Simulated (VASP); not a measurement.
## SrMg: single point with PBE

Crystal: SrMg.

```
Sr Mg
1.0
     4.25293    0.00000    0.00000
    -2.12647    3.68315    0.00000
     0.00000    0.00000   15.81381
Sr Mg
3 3
Direct
  0.66667 0.33333 0.27693
  0.00000 0.00000 0.50000
  0.66667 0.33333 0.72307
  0.00000 0.00000 0.11156
  0.00000 0.00000 0.88844
  0.66667 0.33333 0.00000
```

The cell comes from a database or a generator and needn't be the stable form of this composition.

```
Program             : VASP 6.6.1
Task                : single point
Functional          : PBE
Potentials or basis : VASP PAW PBE potentials, release 64 (Sr_sv, Mg)
Cutoff              : 520 eV
k mesh              : 7 × 7 × 2
Occupations         : fermi-dirac, width 0.05 eV
Spin                : no spin polarisation
```

* Pressure: 0.1 GPa
* Largest force: 0.074 eV/Å
* Band gap on the k mesh: none (metal or under the smearing width)

Forces on the atoms (eV/Å):
```
Sr   0.000  0.000  0.001
Sr   0.000  0.000  0.000
Sr   0.000  0.000 -0.001
Mg   0.000  0.000  0.074
Mg   0.000  0.000 -0.074
Mg   0.000  0.000  0.000
```

Stress tensor (GPa, compression positive):
```
-0.17  0.00  0.00
 0.00 -0.17  0.00
 0.00  0.00  0.63
```

Levels at points of the mesh, in eV from the Fermi level:
```csv
k point,band 15,band 16,band 17,band 18,band 19,band 20,band 21,band 22
"(0.00, 0.00, 0.00)",-3.34,-1.94,-1.74,0.29,0.67,1.95,2.31,2.31
"(0.00, 0.00, 0.50)",-2.89,-2.73,-1.05,-0.28,1.25,1.57,2.32,2.32
```

Run time: 55 s on 1 thread of Intel(R) Xeon(R) 6975P-C (Granite Rapids), with other jobs on the host, peak memory 0.38 GiB.
